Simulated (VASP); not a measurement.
# BaWO4 (I4_1/a) in VASP: single point with r2SCAN

Aim: the single point of BaWO4 with r2SCAN.

Program: VASP 6.6.1. These are calculated values, not measurements. Logs are shortened: lines on timing, memory, paths and dates and some standing lists are left out, and cuts for length are marked.

## 1. Starting point

The structure is tetragonal, space group I4_1/a (No. 88). The conventional cell has a = 5.667 Å, b = 5.667 Å, c = 12.739 Å, α = 90.00°, β = 90.00°, γ = 90.00°. Ba (site symmetry -4) has 8 O at 2.76 to 2.81 Å as nearest neighbours. W (site symmetry -4) is surrounded by 4 O at 1.78 Å. O (site symmetry 1) has 1 W at 1.78 Å as nearest neighbours.

The cell is a database's computed one.

## 2. Single point, r2SCAN

Input file POSCAR:

```
BaWO4
1.0
   -2.8333659050      2.8333659050      6.3692668700
    2.8333659050     -2.8333659050      6.3692668700
    2.8333659050      2.8333659050     -6.3692668700
Ba W O
2 2 8
Direct
    0.2500000000      0.7500000000      0.5000000000
    0.5000000000      0.5000000000      0.0000000000
    0.7500000000      0.2500000000      0.5000000000
    0.0000000000      0.0000000000      0.0000000000
    0.1520407486      0.0451213267      0.3536551794
    0.6914661472      0.7983855692      0.6463448206
    0.0585338528      0.4516144308      0.8536551794
    0.5483855692      0.4020407486      0.6069194220
    0.2016144308      0.8479592514      0.8930805780
    0.9548786733      0.3085338528      0.1069194220
    0.7951213267      0.9414661472      0.3930805780
    0.5979592514      0.2048786733      0.1463448206
```

Input file INCAR.step1:

```
SYSTEM = BaWO4
PREC = Accurate
ENCUT = 520
ISMEAR = 0
SIGMA = 0.01
LREAL = .False.
LASPH = .True.
NELM = 100
NBANDS = 60
GGA = PE
ALGO = Normal
EDIFF = 1E-4
LWAVE = .True.
LCHARG = .False.
```

Input file INCAR.step2:

```
SYSTEM = BaWO4
PREC = Accurate
ENCUT = 520
EDIFF = 1E-7
ISMEAR = 0
SIGMA = 0.01
LREAL = .False.
LASPH = .True.
NELM = 100
ALGO = Normal
ISIF = 2
LWAVE = .False.
LCHARG = .False.
METAGGA = R2SCAN
LMIXTAU = .True.
NBANDS = 60
ISTART = 1
```

Input file KPOINTS:

```
regular mesh
0
Gamma
  3 3 3
  0 0 0
```

Potentials or basis: VASP PAW PBE potentials, release 64 (Ba_sv, W_sv, O).

On the command line:

```console
cat potpaw_PBE.64/Ba_sv/POTCAR potpaw_PBE.64/W_sv/POTCAR potpaw_PBE.64/O/POTCAR > POTCAR
cp INCAR.step1 INCAR
mpirun -np 1 vasp_std > vasp.out
cp INCAR.step2 INCAR
mpirun -np 1 vasp_std > vasp.out
```

OUTCAR:

```text
SYSTEM = BaWO4
   PREC = Accurate
   ENCUT = 520
   EDIFF = 1E-7
   ISMEAR = 0
   LREAL = .False.
   LASPH = .True.
   NELM = 100
   ISIF = 2
   METAGGA = R2SCAN
   ISTART = 1

 ion  position               nearest neighbor table
   1  0.250  0.750  0.500-   6 2.76   9 2.76  10 2.76   5 2.76  11 2.81  12 2.81   7 2.81   8 2.81
                             3 4.01   3 4.01   3 4.01   3 4.01   2 4.26   2 4.26   2 4.26   2 4.26
   2  0.500  0.500  0.000-   7 2.76   8 2.76  11 2.76  12 2.76  10 2.81   5 2.81   6 2.81   9 2.81
                             4 4.01   4 4.01   4 4.01   4 4.01   1 4.26   1 4.26   1 4.26   1 4.26
   3  0.750  0.250  0.500-  12 1.78  11 1.78   7 1.78   8 1.78   1 4.01   1 4.01   1 4.01   1 4.01

   4  0.000  0.000  0.000-   5 1.78  10 1.78   9 1.78   6 1.78   2 4.01   2 4.01   2 4.01   2 4.01

   5  0.152  0.045  0.354-   4 1.78   1 2.76   2 2.81
   6  0.691  0.798  0.646-   4 1.78   1 2.76   2 2.81
   7  0.059  0.452  0.854-   3 1.78   2 2.76   1 2.81
   8  0.548  0.402  0.607-   3 1.78   2 2.76   1 2.81
   9  0.202  0.848  0.893-   4 1.78   1 2.76   2 2.81
  10  0.955  0.309  0.107-   4 1.78   1 2.76   2 2.81
  11  0.795  0.941  0.393-   3 1.78   2 2.76   1 2.81
  12  0.598  0.205  0.146-   3 1.78   2 2.76   1 2.81

  LATTYP: Found a body centered tetragonal cell.
 ALAT       =     5.6667318100
 C/A-ratio  =     2.2479507002

  Lattice vectors:

 A1 = (  -2.8333659050,   2.8333659050,   6.3692668700)
 A2 = (   2.8333659050,  -2.8333659050,   6.3692668700)
 A3 = (   2.8333659050,   2.8333659050,  -6.3692668700)

Analysis of symmetry for initial positions (statically):
=====================================================================
 Subroutine PRICEL returns:
 Original cell was already a primitive cell.

 Routine SETGRP: Setting up the symmetry group for a
 body centered tetragonal supercell.

 Subroutine GETGRP returns: Found  8 space group operations
 (whereof  4 operations were pure point group operations)
 out of a pool of 16 trial point group operations.

The static configuration has the point symmetry S_4 .
 The point group associated with its full space group is C_4h.

Analysis of symmetry for dynamics (positions and initial velocities):
=====================================================================
 Subroutine PRICEL returns:
 Original cell was already a primitive cell.

 Routine SETGRP: Setting up the symmetry group for a
 body centered tetragonal supercell.

 Subroutine GETGRP returns: Found  8 space group operations
 (whereof  4 operations were pure point group operations)
 out of a pool of 16 trial point group operations.

The dynamic configuration has the point symmetry S_4 .
 The point group associated with its full space group is C_4h.

 Subroutine INISYM returns: Found  8 space group operations
 (whereof  4 operations are pure point group operations),
 and found     1 'primitive' translations

----------------------------------------------------------------------------------------

                                     Primitive cell

  volume of cell :     204.5289

  direct lattice vectors                    reciprocal lattice vectors
    -2.833365905  2.833365905  6.369266870     0.000000000  0.176468560  0.078501971
     2.833365905 -2.833365905  6.369266870     0.176468560  0.000000000  0.078501971
     2.833365905  2.833365905 -6.369266870     0.176468560  0.176468560  0.000000000

  length of vectors
     7.524857817  7.524857817  7.524857817     0.193141689  0.193141689  0.249564230

  position of ions in fractional coordinates (direct lattice)
     0.250000000  0.750000000  0.500000000
     0.500000000  0.500000000  0.000000000
     0.750000000  0.250000000  0.500000000
     0.000000000  0.000000000  0.000000000
     0.152040749  0.045121327  0.353655179
     0.691466147  0.798385569  0.646344821
     0.058533853  0.451614431  0.853655179
     0.548385569  0.402040749  0.606919422
     0.201614431  0.847959251  0.893080578
     0.954878673  0.308533853  0.106919422
     0.795121327  0.941466147  0.393080578
     0.597959251  0.204878673  0.146344821

  ion indices of the primitive-cell ions
   primitive index   ion index
                 1           1
                 2           2
                 3           3
                 4           4
                 5           5
                 6           6
                 7           7
                 8           8
                 9           9
                10          10
                11          11
                12          12

----------------------------------------------------------------------------------------

 KPOINTS: regular mesh

Automatic generation of k-mesh.
 Grid dimensions read from file:
 generate k-points for:    3    3    3

 Generating k-lattice:

  Cartesian coordinates                     Fractional coordinates (reciprocal lattice)
     0.000000000  0.058822853  0.026167324     0.333333333  0.000000000  0.000000000
     0.058822853  0.000000000  0.026167324     0.000000000  0.333333333  0.000000000
     0.058822853  0.058822853  0.000000000     0.000000000  0.000000000  0.333333333

  Length of vectors
     0.064380563  0.064380563  0.083188077

  Shift w.r.t. Gamma in fractional coordinates (k-lattice)
     0.000000000  0.000000000  0.000000000

 Subroutine IBZKPT returns following result:
 ===========================================

 Found      6 irreducible k-points:

 Following reciprocal coordinates:
            Coordinates               Weight
  0.000000  0.000000  0.000000      1.000000
  0.333333  0.000000  0.000000      8.000000
  0.333333  0.333333  0.000000      8.000000
 -0.333333  0.333333  0.000000      4.000000
 -0.333333  0.333333  0.333333      4.000000
 -0.333333 -0.333333  0.333333      2.000000
   k-points           NKPTS =      6   k-points in BZ     NKDIM =      6   number of bands    NBANDS=     60
   number of dos      NEDOS =    301   number of ions     NIONS =     12
   total plane-waves  NPLWV = 175616
   dimension x,y,z NGX =    56 NGY =   56 NGZ =   56
   dimension x,y,z NGXF=   112 NGYF=  112 NGZF=  112
   ions per type =               2   2   8
   NGX,Y,Z   is equivalent  to a cutoff of  12.37, 12.37, 12.37 a.u.
   NGXF,Y,Z  is equivalent  to a cutoff of  24.74, 24.74, 24.74 a.u.
 SYSTEM =  BaWO4
   PREC   = accura    normal or accurate (medium, high low for compatibility)
   ISTART =      1    job   : 0-new  1-cont  2-samecut
   ICHARG =      0    charge: 1-file 2-atom 10-const
   ISPIN  =      1    spin polarized calculation?
   LNONCOLLINEAR =      F non collinear calculations
   LSORBIT =      F    spin-orbit coupling
   LASPH  =      T    aspherical Exc in radial PAW
   ENCUT  =  520.0 eV  38.22 Ry    6.18 a.u.  13.99 13.99 13.99*2*pi/ulx,y,z
   NELM   =    100;   NELMIN=  2; NELMDL=  0     # of ELM steps
   EDIFF  = 0.1E-06   stopping-criterion for ELM
   LREAL  =      F    real-space projection
   EDIFFG = 0.1E-05   stopping-criterion for IOM
   NSW    =      0    number of steps for IOM
   IBRION =     -1    ionic relax: 0-MD 1-quasi-New 2-CG
   NFREE  =      0    steps in history (QN), initial steepest desc. (CG)
   ISIF   =      2    stress and relaxation
   ISYM   =      2    0-nonsym 1-usesym 2-fastsym
   POTIM  = 0.5000    time-step for ionic-motion
   TEBEG  =    0.0;   TEEND  =   0.0 temperature during run
   PSTRESS=    0.0 pullay stress
   NELECT =      96.0000    total number of electrons
   NUPDOWN=      -1.0000    fix difference up-down
   EMIN   =  10.00;   EMAX   =-10.00  energy-range for DOS
   EFERMI =   0.00;   METHOD = LEGACY
   ISMEAR =     0;   SIGMA  =   0.01  broadening in eV -4-tet -1-fermi 0-gaus
   EFERMI_NEDOS =   21; number of points for ismear=-14 and -15
   IALGO  =     38    algorithm
   IMIX   =      4    mixing-type and parameters
     AMIX     =   0.40;   BMIX     =  1.00
     AMIX_MAG =   1.60;   BMIX_MAG =  1.00
  volume/ion in A,a.u.               =      17.04       115.02
  Fermi-wavevector in a.u.,A,eV,Ry     =   1.272273  2.404247 22.023460  1.618679
  Thomas-Fermi vector in A             =   2.405160
   LORBIT       =      0    0 simple, 1 ext, 2 COOP (PROOUT), +10 PAW based schemes
   METAGGA = R2SCAN    functional components
   LHFCALC =     F    Hartree Fock is set to
   AEXX    =    0.0000 exact exchange contribution
   IVDW    =     0    specifies the selected vdW correction
   LEPSILON=     F    determine dielectric tensor
   LRPA    =     F    only Hartree local field effects (RPA)
 non-spin polarized calculation
 Gauss-broadening in eV      SIGMA  =   0.01
  energy-cutoff  :      520.00
  volume of cell :      204.53
 maximum number of plane-waves:      5532
   NGX = 27   NGY = 27   NGZ = 27

 number of electron      96.0000009 magnetization

 Free energy of the ion-electron system (eV)
  ---------------------------------------------------
  ext. energy  EPLUGINS =         0.00000000
  ---------------------------------------------------
  free energy    TOTEN  =      -237.30009684 eV

  energy without entropy =     -237.30009684  energy(sigma->0) =     -237.30009684

 E-fermi :   0.4560     XC(G=0): -10.1207

 val. band max:        0.2119490300   @ k =   0.0000   0.0000   0.0000
 cond. band min:       5.4614112185   @ k =  -0.3333  -0.3333   0.3333
 fundamental gap:      5.2494621885
 Fermi energy:         0.4559504034

 k-point     1 :       0.0000    0.0000    0.0000
  band No.  band energies     occupation
      1     -74.7667      2.00000
      2     -74.7666      2.00000
      3     -38.5331      2.00000
      4     -38.5331      2.00000
      5     -38.5316      2.00000
      6     -38.5316      2.00000
[... 52 lines left out ...]
     59       7.8203      0.00000
     60       8.2772      0.00000

 k-point     2 :       0.3333    0.0000    0.0000
  band No.  band energies     occupation
      1     -74.7667      2.00000
      2     -74.7666      2.00000
      3     -38.5335      2.00000
      4     -38.5331      2.00000
      5     -38.5319      2.00000
      6     -38.5311      2.00000
[... 52 lines left out ...]
     59       8.0035      0.00000
     60       8.2183      0.00000

 k-point     3 :       0.3333    0.3333    0.0000
  band No.  band energies     occupation
      1     -74.7667      2.00000
      2     -74.7667      2.00000
      3     -38.5334      2.00000
      4     -38.5333      2.00000
      5     -38.5318      2.00000
      6     -38.5316      2.00000
[... 52 lines left out ...]
     59       8.1900      0.00000
     60       8.3284      0.00000

 k-point     4 :      -0.3333    0.3333    0.0000
  band No.  band energies     occupation
      1     -74.7667      2.00000
      2     -74.7666      2.00000
      3     -38.5330      2.00000
      4     -38.5327      2.00000
      5     -38.5323      2.00000
      6     -38.5320      2.00000
[... 52 lines left out ...]
     59       8.1240      0.00000
     60       8.4212      0.00000

 k-point     5 :      -0.3333    0.3333    0.3333
  band No.  band energies     occupation
      1     -74.7667      2.00000
      2     -74.7667      2.00000
      3     -38.5339      2.00000
      4     -38.5338      2.00000
      5     -38.5313      2.00000
      6     -38.5307      2.00000
[... 52 lines left out ...]
     59       8.1013      0.00000
     60       8.1198      0.00000

 k-point     6 :      -0.3333   -0.3333    0.3333
  band No.  band energies     occupation
      1     -74.7667      2.00000
      2     -74.7667      2.00000
      3     -38.5340      2.00000
      4     -38.5340      2.00000
      5     -38.5306      2.00000
      6     -38.5306      2.00000
[... 52 lines left out ...]
     59       7.8816      0.00000
     60       8.1528      0.00000

------------------------ aborting loop because EDIFF is reached ----------------------------------------

  FORCE on cell =-STRESS in cart. coord.  units (eV):
  Direction    XX          YY          ZZ          XY          YZ          ZX
  --------------------------------------------------------------------------------------
  -------------------------------------------------------------------------------------
  Total        2.0210627      2.0210627      2.0033870      0.0000005     -0.0000000      0.0000000
  in kB       15.8319940     15.8319940     15.6935314      0.0000042     -0.0000000      0.0000000
  external PRESSURE =      15.7858398 kB  Pullay stress =       0.0000000 kB

 VOLUME and BASIS-vectors are now :
 -----------------------------------------------------------------------------
  energy-cutoff  :      520.00
  volume of cell :      204.53
      direct lattice vectors                 reciprocal lattice vectors
    -2.833365905  2.833365905  6.369266870     0.000000000  0.176468560  0.078501971
     2.833365905 -2.833365905  6.369266870     0.176468560  0.000000000  0.078501971
     2.833365905  2.833365905 -6.369266870     0.176468560  0.176468560  0.000000000

 POSITION                                       TOTAL-FORCE (eV/Angst)
 -----------------------------------------------------------------------------------
      2.83337      0.00000      3.18463         0.000000      0.000000     -0.000000
      0.00000      0.00000      6.36927         0.000000      0.000000     -0.000000
      0.00000      2.83337      3.18463         0.000000     -0.000000     -0.000000
      0.00000      0.00000      0.00000         0.000000      0.000000     -0.000000
      0.69909      1.30498     -0.99675         0.179304      0.323097     -0.255225
      2.13427      1.52839      5.37252        -0.179304     -0.323097     -0.255225
      3.53246      1.30498     -2.18789         0.179304      0.323097      0.255225
      1.30498      2.13427      2.18789         0.323097     -0.179304     -0.255225
      4.36176      0.69909      0.99675        -0.323097      0.179304      0.255225
     -1.52839      2.13427      7.36601         0.323097     -0.179304      0.255225
      1.52839      0.69909      8.55715        -0.323097      0.179304     -0.255225
     -0.69909      1.52839      4.18138        -0.179304     -0.323097      0.255225
 -----------------------------------------------------------------------------------
    total drift:                               -0.000000     -0.000000      0.000000

  FREE ENERGIE OF THE ION-ELECTRON SYSTEM (eV)
  ---------------------------------------------------
  free  energy   TOTEN  =      -237.3000968366 eV

  energy  without entropy=     -237.3000968366  energy(sigma->0) =     -237.30009684
```

Wall time 4.6 min (1 thread of Intel Xeon 6975P-C (Granite Rapids), shared host); peak memory 0.49 GiB.

Results:

```yaml
Free_energy: -237.3001 eV
Pressure: 1.6 GPa
Largest_force: 0.449 eV/Å
Band_gap_on_the_k_mesh: 5.25 eV, indirect (least direct gap 5.27 eV)
```

Forces on the atoms (eV/Å):
```
Ba   0.000  0.000  0.000
Ba   0.000  0.000  0.000
W    0.000  0.000  0.000
W    0.000  0.000  0.000
O    0.179  0.323 -0.255
O   -0.179 -0.323 -0.255
O    0.179  0.323  0.255
O    0.323 -0.179 -0.255
O   -0.323  0.179  0.255
O    0.323 -0.179  0.255
O   -0.323  0.179 -0.255
O   -0.179 -0.323  0.255
```

Caveat: the k mesh is coarse (spacing up to 0.52 Å⁻¹), so the values aren't converged; the PAW data sets were made with another functional, which shifts forces and pressure a little; spin-orbit coupling is left out, which moves the levels of the heavy elements; an odd mesh through Γ misses points on the zone boundary, where band edges often lie.
